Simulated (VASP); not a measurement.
# TbTl (Pm-3m) in VASP: further runs

The runs below take TbTl through equation of state, with r2SCAN, PBE.

Program: VASP 6.6.1. These are calculated values, not measurements. Logs are shortened: lines on timing, memory, paths and dates and some standing lists are left out, and cuts for length are marked.

**1. The crystal as given**

It takes space group Pm-3m (No. 221, cubic). The conventional cell has a = 3.760 Å, b = 3.760 Å, c = 3.760 Å, α = 90.00°, β = 90.00°, γ = 90.00°. Tl (site symmetry m-3m) has 8 Tb at 3.26 Å as nearest neighbours. Tb (site symmetry m-3m) has 8 Tl at 3.26 Å as nearest neighbours.

**2. Equation of state, r2SCAN, collinear spin, ferromagnetic start**

Potentials or basis: VASP PAW PBE potentials, release 64 (Tl_d, Tb).

No new run: the results of the series are fitted here.

Results:

```
Equilibrium volume                      : 27.48 Å³/atom
Bulk modulus                            : 52 GPa
Pressure derivative of the bulk modulus : 4.8
```

Energy against volume, from the lowest point:
```tsv
volume (Å³/atom)	energy (meV/atom)
24.984	44.31
25.516	26.28
26.047	13.37
26.579	5.00
27.110	0.69
27.642	0.00
28.173	2.58
```

Caveat: the magnetic or orbital state may not be the lowest; the PAW data sets were made with another functional, which shifts forces and pressure a little; without U or exact exchange the f levels are misplaced, which can shift volumes. The state reached can hang on the start; a lower one may exist.

**3. Equation of state, PBE, collinear spin, ferromagnetic start, 25.78 Å³/atom**

The input, INCAR:

```
ADDGRID = F
ALGO = Normal
EDIFF = 1E-8
ENCUT = 900
GGA = PE
ISIF = 2
ISMEAR = 0
ISPIN = 2
LASPH = T
LCHARG = F
LMAXMIX = 6
LORBIT = 11
LREAL = F
LWAVE = F
MAGMOM = 0 6
NELM = 100
PREC = Accurate
SIGMA = 0.05
```

The input, KPOINTS:

```
k-points
0
Gamma
  12 12 12
```

The input, POSCAR:

```
TbTl
1.0
    3.7220176052      0.0000000000      0.0000000000
    0.0000000000      3.7220176052      0.0000000000
    0.0000000000      0.0000000000      3.7220176052
Tl Tb
1 1
Direct
    0.5000000000      0.5000000000      0.5000000000
    0.0000000000      0.0000000000      0.0000000000
```

Potentials or basis: VASP PAW PBE potentials, release 64 (Tl_d, Tb).

Started as:

```bash
cat potpaw_PBE.64/Tl_d/POTCAR potpaw_PBE.64/Tb/POTCAR > POTCAR
mpirun -np 1 vasp_std > vasp.out
```

Wall time 6.3 min (1 thread of Intel Xeon 6975P-C (Granite Rapids), shared host); peak memory 0.55 GiB.

The run converged. Its results:

```yaml
Free_energy: -12.4722 eV
Pressure: 5.7 GPa
Band_gap_on_the_k_mesh: none (metal or under the smearing width)
Net_moment: 6.08 μB per cell
Site_moments: Tl -0.02; Tb +5.76 μB
Valence_electrons_inside_the_program's_atomic_spheres: Tl 11.40; Tb 16.33
```

Caveat: the magnetic or orbital state may not be the lowest; without U or exact exchange the f levels are misplaced, which can shift volumes.

**4. Equation of state, PBE, collinear spin, ferromagnetic start, 27.38 Å³/atom**

INCAR is that of step 3.

KPOINTS is that of step 3.

The input, POSCAR:

```
TbTl
1.0
    3.7972301440      0.0000000000      0.0000000000
    0.0000000000      3.7972301440      0.0000000000
    0.0000000000      0.0000000000      3.7972301440
Tl Tb
1 1
Direct
    0.5000000000      0.5000000000      0.5000000000
    0.0000000000      0.0000000000      0.0000000000
```

Started as:

```bash
cat potpaw_PBE.64/Tl_d/POTCAR potpaw_PBE.64/Tb/POTCAR > POTCAR
mpirun -np 1 vasp_std > vasp.out
```

Wall time 15 min (1 thread of Intel Xeon 6975P-C (Granite Rapids), shared host); peak memory 0.63 GiB.

The run converged. Its results:

```yaml
Free_energy: -12.5449 eV
Pressure: 1.9 GPa
Band_gap_on_the_k_mesh: none (metal or under the smearing width)
Net_moment: 6.07 μB per cell
Site_moments: Tl -0.02; Tb +5.74 μB
Valence_electrons_inside_the_program's_atomic_spheres: Tl 11.36; Tb 16.31
```

Caveat: the magnetic or orbital state may not be the lowest; without U or exact exchange the f levels are misplaced, which can shift volumes.

**5. Equation of state, PBE, collinear spin, ferromagnetic start, 25.78 Å³/atom**

INCAR, as its differences from that of step 4:

```diff
@@ -2,4 +2,4 @@
 ALGO = Normal
-EDIFF = 1E-8
-ENCUT = 900
+EDIFF = 1E-6
+ENCUT = 280
 GGA = PE
@@ -17,2 +17,2 @@
 PREC = Accurate
-SIGMA = 0.05
+SIGMA = 0.2
```

The input, KPOINTS:

```
k-points
0
Gamma
  2 2 2
```

The input, POSCAR:

```
TbTl
1.0
    3.7220176052      0.0000000000      0.0000000000
    0.0000000000      3.7220176052      0.0000000000
    0.0000000000      0.0000000000      3.7220176052
Tl Tb
1 1
Direct
    0.5000000000      0.5000000000      0.5000000000
    0.0000000000      0.0000000000      0.0000000000
```

Started as:

```bash
cat potpaw_PBE.64/Tl_d/POTCAR potpaw_PBE.64/Tb/POTCAR > POTCAR
mpirun -np 1 vasp_std > vasp.out
```

Wall time 10 s (1 thread of Intel Xeon 6975P-C (Granite Rapids), shared host); peak memory 0.14 GiB.

The run converged, but a check on its numbers failed (symmetry, net force, bounds or a known fault of this set-up), so they aren't taken as properties of the crystal.

Caveat: the k mesh is coarse (spacing up to 0.84 Å⁻¹), so the values aren't converged; the cutoff lies under the usual one of these potentials, so the numbers hold a large basis-set error; the magnetic or orbital state may not be the lowest; without U or exact exchange the f levels are misplaced, which can shift volumes.

**6. Equation of state, PBE, collinear spin, ferromagnetic start, 27.38 Å³/atom**

INCAR is that of step 5.

KPOINTS is that of step 5.

The input, POSCAR:

```
TbTl
1.0
    3.7972301440      0.0000000000      0.0000000000
    0.0000000000      3.7972301440      0.0000000000
    0.0000000000      0.0000000000      3.7972301440
Tl Tb
1 1
Direct
    0.5000000000      0.5000000000      0.5000000000
    0.0000000000      0.0000000000      0.0000000000
```

Potentials or basis: VASP PAW PBE potentials, release 64 (Tl_d, Tb).

Started as:

```bash
cat potpaw_PBE.64/Tl_d/POTCAR potpaw_PBE.64/Tb/POTCAR > POTCAR
mpirun -np 1 vasp_std > vasp.out
```

Run time: 11 s. Hardware: 1 thread of Intel Xeon 6975P-C (Granite Rapids), shared host; peak memory 0.15 GiB.

The run converged, but a check on its numbers failed (symmetry, net force, bounds or a known fault of this set-up), so they aren't taken as properties of the crystal.

Caveat: the k mesh is coarse (spacing up to 0.83 Å⁻¹), so the values aren't converged; the cutoff lies under the usual one of these potentials, so the numbers hold a large basis-set error; the magnetic or orbital state may not be the lowest; without U or exact exchange the f levels are misplaced, which can shift volumes.

**7. Equation of state, PBE, collinear spin, ferromagnetic start, 25.78 Å³/atom**

INCAR, as its differences from that of step 6:

```diff
@@ -3,3 +3,3 @@
 EDIFF = 1E-6
-ENCUT = 280
+ENCUT = 340
 GGA = PE
```

KPOINTS is that of step 6.

The input, POSCAR:

```
TbTl
1.0
    3.7220176052      0.0000000000      0.0000000000
    0.0000000000      3.7220176052      0.0000000000
    0.0000000000      0.0000000000      3.7220176052
Tl Tb
1 1
Direct
    0.5000000000      0.5000000000      0.5000000000
    0.0000000000      0.0000000000      0.0000000000
```

Started as:

```bash
cat potpaw_PBE.64/Tl_d/POTCAR potpaw_PBE.64/Tb/POTCAR > POTCAR
mpirun -np 1 vasp_std > vasp.out
```

It took 21 s on 1 thread of Intel Xeon 6975P-C (Granite Rapids), shared host; peak memory 0.15 GiB.

These settings aren't checked as converged: the numbers below hold their error.

What came out:

* Free energy: -13.1634 eV
* Band gap on the k mesh: none (metal or under the smearing width)
* Net moment: 6.76 μB per cell
* Site moments: Tl +0.01; Tb +6.02 μB
* Valence electrons inside the program's atomic spheres: Tl 11.39; Tb 16.28

Caveat: the k mesh is coarse (spacing up to 0.84 Å⁻¹), so the values aren't converged; the cutoff is under 1.25 times the usual one of these potentials, so pressure, stress and relaxed cells hold a basis-set (Pulay) error; the magnetic or orbital state may not be the lowest; without U or exact exchange the f levels are misplaced, which can shift volumes.

**8. Equation of state, PBE, collinear spin, ferromagnetic start, 27.38 Å³/atom**

INCAR is that of step 7.

KPOINTS is that of step 7.

The input, POSCAR:

```
TbTl
1.0
    3.7972301440      0.0000000000      0.0000000000
    0.0000000000      3.7972301440      0.0000000000
    0.0000000000      0.0000000000      3.7972301440
Tl Tb
1 1
Direct
    0.5000000000      0.5000000000      0.5000000000
    0.0000000000      0.0000000000      0.0000000000
```

Started as:

```bash
cat potpaw_PBE.64/Tl_d/POTCAR potpaw_PBE.64/Tb/POTCAR > POTCAR
mpirun -np 1 vasp_std > vasp.out
```

Run time: 46 s. Hardware: 1 thread of Intel Xeon 6975P-C (Granite Rapids), shared host; peak memory 0.15 GiB.

These settings aren't checked as converged: the numbers below hold their error.

Results:

```
Free energy                                           : -13.2364 eV
Band gap on the k mesh                                : none (metal or under the smearing width)
Net moment                                            : 6.65 μB per cell
Site moments                                          : Tl -0.00; Tb +5.95 μB
Valence electrons inside the program's atomic spheres : Tl 11.35; Tb 16.26
```

Caveat: the k mesh is coarse (spacing up to 0.83 Å⁻¹), so the values aren't converged; the cutoff is under 1.25 times the usual one of these potentials, so pressure, stress and relaxed cells hold a basis-set (Pulay) error; the magnetic or orbital state may not be the lowest; without U or exact exchange the f levels are misplaced, which can shift volumes.

**9. Equation of state, PBE, collinear spin, ferromagnetic start, 25.78 Å³/atom**

INCAR, as its differences from that of step 8:

```diff
@@ -3,3 +3,3 @@
 EDIFF = 1E-6
-ENCUT = 340
+ENCUT = 400
 GGA = PE
```

KPOINTS is that of step 8.

The input, POSCAR:

```
TbTl
1.0
    3.7220176052      0.0000000000      0.0000000000
    0.0000000000      3.7220176052      0.0000000000
    0.0000000000      0.0000000000      3.7220176052
Tl Tb
1 1
Direct
    0.5000000000      0.5000000000      0.5000000000
    0.0000000000      0.0000000000      0.0000000000
```

Potentials or basis: VASP PAW PBE potentials, release 64 (Tl_d, Tb).

Started as:

```bash
cat potpaw_PBE.64/Tl_d/POTCAR potpaw_PBE.64/Tb/POTCAR > POTCAR
mpirun -np 1 vasp_std > vasp.out
```

Wall time 17 s (1 thread of Intel Xeon 6975P-C (Granite Rapids), shared host); peak memory 0.15 GiB.

These settings aren't checked as converged: the numbers below hold their error.

Results:

| Item | Value |
| --- | --- |
| Free energy | -13.1976 eV |
| Pressure | 5.0 GPa |
| Band gap on the k mesh | none (metal or under the smearing width) |
| Net moment | 6.79 μB per cell |
| Site moments | Tl +0.01; Tb +6.03 μB |
| Valence electrons inside the program's atomic spheres | Tl 11.40; Tb 16.28 |

Caveat: the k mesh is coarse (spacing up to 0.84 Å⁻¹), so the values aren't converged; the cutoff is under 1.25 times the usual one of these potentials, so pressure, stress and relaxed cells hold a basis-set (Pulay) error; the magnetic or orbital state may not be the lowest; without U or exact exchange the f levels are misplaced, which can shift volumes.

**10. Equation of state, PBE, collinear spin, ferromagnetic start, 27.38 Å³/atom**

INCAR is that of step 9.

KPOINTS is that of step 9.

The input, POSCAR:

```
TbTl
1.0
    3.7972301440      0.0000000000      0.0000000000
    0.0000000000      3.7972301440      0.0000000000
    0.0000000000      0.0000000000      3.7972301440
Tl Tb
1 1
Direct
    0.5000000000      0.5000000000      0.5000000000
    0.0000000000      0.0000000000      0.0000000000
```

Started as:

```bash
cat potpaw_PBE.64/Tl_d/POTCAR potpaw_PBE.64/Tb/POTCAR > POTCAR
mpirun -np 1 vasp_std > vasp.out
```

Run time: 28 s. Hardware: 1 thread of Intel Xeon 6975P-C (Granite Rapids), shared host; peak memory 0.18 GiB.

These settings aren't checked as converged: the numbers below hold their error.

Results:

* Free energy: -13.2487 eV
* Pressure: 1.1 GPa
* Band gap on the k mesh: none (metal or under the smearing width)
* Net moment: 6.80 μB per cell
* Site moments: Tl +0.02; Tb +5.97 μB
* Valence electrons inside the program's atomic spheres: Tl 11.34; Tb 16.28

Caveat: the k mesh is coarse (spacing up to 0.83 Å⁻¹), so the values aren't converged; the cutoff is under 1.25 times the usual one of these potentials, so pressure, stress and relaxed cells hold a basis-set (Pulay) error; the magnetic or orbital state may not be the lowest; without U or exact exchange the f levels are misplaced, which can shift volumes.

**11. Equation of state, PBE, collinear spin, ferromagnetic start, 25.78 Å³/atom**

INCAR, as its differences from that of step 10:

```diff
@@ -3,3 +3,3 @@
 EDIFF = 1E-6
-ENCUT = 400
+ENCUT = 460
 GGA = PE
```

KPOINTS is that of step 10.

The input, POSCAR:

```
TbTl
1.0
    3.7220176052      0.0000000000      0.0000000000
    0.0000000000      3.7220176052      0.0000000000
    0.0000000000      0.0000000000      3.7220176052
Tl Tb
1 1
Direct
    0.5000000000      0.5000000000      0.5000000000
    0.0000000000      0.0000000000      0.0000000000
```

Started as:

```bash
cat potpaw_PBE.64/Tl_d/POTCAR potpaw_PBE.64/Tb/POTCAR > POTCAR
mpirun -np 1 vasp_std > vasp.out
```

It took 24 s on 1 thread of Intel Xeon 6975P-C (Granite Rapids), shared host; peak memory 0.17 GiB.

These settings aren't checked as converged: the numbers below hold their error.

Results:

| Property | Result |
| --- | --- |
| Free energy | -13.2107 eV |
| Pressure | 5.3 GPa |
| Band gap on the k mesh | none (metal or under the smearing width) |
| Net moment | 6.79 μB per cell |
| Site moments | Tl +0.01; Tb +6.03 μB |
| Valence electrons inside the program's atomic spheres | Tl 11.40; Tb 16.29 |

Caveat: the k mesh is coarse (spacing up to 0.84 Å⁻¹), so the values aren't converged; the magnetic or orbital state may not be the lowest; without U or exact exchange the f levels are misplaced, which can shift volumes.

**12. Equation of state, PBE, collinear spin, ferromagnetic start, 27.38 Å³/atom**

INCAR is that of step 11.

KPOINTS is that of step 11.

The input, POSCAR:

```
TbTl
1.0
    3.7972301440      0.0000000000      0.0000000000
    0.0000000000      3.7972301440      0.0000000000
    0.0000000000      0.0000000000      3.7972301440
Tl Tb
1 1
Direct
    0.5000000000      0.5000000000      0.5000000000
    0.0000000000      0.0000000000      0.0000000000
```

Potentials or basis: VASP PAW PBE potentials, release 64 (Tl_d, Tb).

Started as:

```bash
cat potpaw_PBE.64/Tl_d/POTCAR potpaw_PBE.64/Tb/POTCAR > POTCAR
mpirun -np 1 vasp_std > vasp.out
```

It took 30 s on 1 thread of Intel Xeon 6975P-C (Granite Rapids), shared host; peak memory 0.18 GiB.

These settings aren't checked as converged: the numbers below hold their error.

What came out:

| Item | Value |
| --- | --- |
| Free energy | -13.2605 eV |
| Pressure | 1.3 GPa |
| Band gap on the k mesh | none (metal or under the smearing width) |
| Net moment | 6.80 μB per cell |
| Site moments | Tl +0.02; Tb +5.97 μB |
| Valence electrons inside the program's atomic spheres | Tl 11.34; Tb 16.28 |

Caveat: the k mesh is coarse (spacing up to 0.83 Å⁻¹), so the values aren't converged; the magnetic or orbital state may not be the lowest; without U or exact exchange the f levels are misplaced, which can shift volumes.

**13. Equation of state, PBE, collinear spin, ferromagnetic start, 25.78 Å³/atom**

INCAR, as its differences from that of step 12:

```diff
@@ -3,3 +3,3 @@
 EDIFF = 1E-6
-ENCUT = 460
+ENCUT = 520
 GGA = PE
```

KPOINTS is that of step 12.

The input, POSCAR:

```
TbTl
1.0
    3.7220176052      0.0000000000      0.0000000000
    0.0000000000      3.7220176052      0.0000000000
    0.0000000000      0.0000000000      3.7220176052
Tl Tb
1 1
Direct
    0.5000000000      0.5000000000      0.5000000000
    0.0000000000      0.0000000000      0.0000000000
```

Started as:

```bash
cat potpaw_PBE.64/Tl_d/POTCAR potpaw_PBE.64/Tb/POTCAR > POTCAR
mpirun -np 1 vasp_std > vasp.out
```

Run time: 22 s. Hardware: 1 thread of Intel Xeon 6975P-C (Granite Rapids), shared host; peak memory 0.18 GiB.

The run converged, but some of its settings lie outside the range that counts as converged, so its numbers aren't taken as properties of the crystal.

What came out:

```
Free energy                                           : -13.2132 eV
Pressure                                              : 5.4 GPa
Band gap on the k mesh                                : none (metal or under the smearing width)
Net moment                                            : 6.79 μB per cell
Site moments                                          : Tl +0.01; Tb +6.03 μB
Valence electrons inside the program's atomic spheres : Tl 11.40; Tb 16.29
```

Caveat: the k mesh is coarse (spacing up to 0.84 Å⁻¹), so the values aren't converged; the magnetic or orbital state may not be the lowest; without U or exact exchange the f levels are misplaced, which can shift volumes.

**14. Equation of state, PBE, collinear spin, ferromagnetic start, 27.38 Å³/atom**

INCAR is that of step 13.

KPOINTS is that of step 13.

The input, POSCAR:

```
TbTl
1.0
    3.7972301440      0.0000000000      0.0000000000
    0.0000000000      3.7972301440      0.0000000000
    0.0000000000      0.0000000000      3.7972301440
Tl Tb
1 1
Direct
    0.5000000000      0.5000000000      0.5000000000
    0.0000000000      0.0000000000      0.0000000000
```

Started as:

```bash
cat potpaw_PBE.64/Tl_d/POTCAR potpaw_PBE.64/Tb/POTCAR > POTCAR
mpirun -np 1 vasp_std > vasp.out
```

Run time: 24 s. Hardware: 1 thread of Intel Xeon 6975P-C (Granite Rapids), shared host; peak memory 0.18 GiB.

The run converged, but some of its settings lie outside the range that counts as converged, so its numbers aren't taken as properties of the crystal.

What came out:

| Item | Value |
| --- | --- |
| Free energy | -13.2627 eV |
| Pressure | 1.5 GPa |
| Band gap on the k mesh | none (metal or under the smearing width) |
| Net moment | 6.80 μB per cell |
| Site moments | Tl +0.02; Tb +5.97 μB |
| Valence electrons inside the program's atomic spheres | Tl 11.35; Tb 16.28 |

Caveat: the k mesh is coarse (spacing up to 0.83 Å⁻¹), so the values aren't converged; the magnetic or orbital state may not be the lowest; without U or exact exchange the f levels are misplaced, which can shift volumes.

**15. Equation of state, PBE, collinear spin, ferromagnetic start, 25.78 Å³/atom**

INCAR, as its differences from that of step 14:

```diff
@@ -3,3 +3,3 @@
 EDIFF = 1E-6
-ENCUT = 520
+ENCUT = 280
 GGA = PE
```

The input, KPOINTS:

```
k-points
0
Gamma
  3 3 3
```

The input, POSCAR:

```
TbTl
1.0
    3.7220176052      0.0000000000      0.0000000000
    0.0000000000      3.7220176052      0.0000000000
    0.0000000000      0.0000000000      3.7220176052
Tl Tb
1 1
Direct
    0.5000000000      0.5000000000      0.5000000000
    0.0000000000      0.0000000000      0.0000000000
```

Potentials or basis: VASP PAW PBE potentials, release 64 (Tl_d, Tb).

Started as:

```bash
cat potpaw_PBE.64/Tl_d/POTCAR potpaw_PBE.64/Tb/POTCAR > POTCAR
mpirun -np 1 vasp_std > vasp.out
```

Wall time 14 s (1 thread of Intel Xeon 6975P-C (Granite Rapids), shared host); peak memory 0.13 GiB.

The run converged, but a check on its numbers failed (symmetry, net force, bounds or a known fault of this set-up), so they aren't taken as properties of the crystal.

Caveat: the k mesh is coarse (spacing up to 0.56 Å⁻¹), so the values aren't converged; the cutoff lies under the usual one of these potentials, so the numbers hold a large basis-set error; the magnetic or orbital state may not be the lowest; without U or exact exchange the f levels are misplaced, which can shift volumes.

**16. Equation of state, PBE, collinear spin, ferromagnetic start, 27.38 Å³/atom**

INCAR is that of step 15.

KPOINTS is that of step 15.

The input, POSCAR:

```
TbTl
1.0
    3.7972301440      0.0000000000      0.0000000000
    0.0000000000      3.7972301440      0.0000000000
    0.0000000000      0.0000000000      3.7972301440
Tl Tb
1 1
Direct
    0.5000000000      0.5000000000      0.5000000000
    0.0000000000      0.0000000000      0.0000000000
```

Started as:

```bash
cat potpaw_PBE.64/Tl_d/POTCAR potpaw_PBE.64/Tb/POTCAR > POTCAR
mpirun -np 1 vasp_std > vasp.out
```

It took 19 s on 1 thread of Intel Xeon 6975P-C (Granite Rapids), shared host; peak memory 0.15 GiB.

The run converged, but a check on its numbers failed (symmetry, net force, bounds or a known fault of this set-up), so they aren't taken as properties of the crystal.

Caveat: the k mesh is coarse (spacing up to 0.55 Å⁻¹), so the values aren't converged; the cutoff lies under the usual one of these potentials, so the numbers hold a large basis-set error; the magnetic or orbital state may not be the lowest; without U or exact exchange the f levels are misplaced, which can shift volumes.

(Part 1 of 7 ends here.)
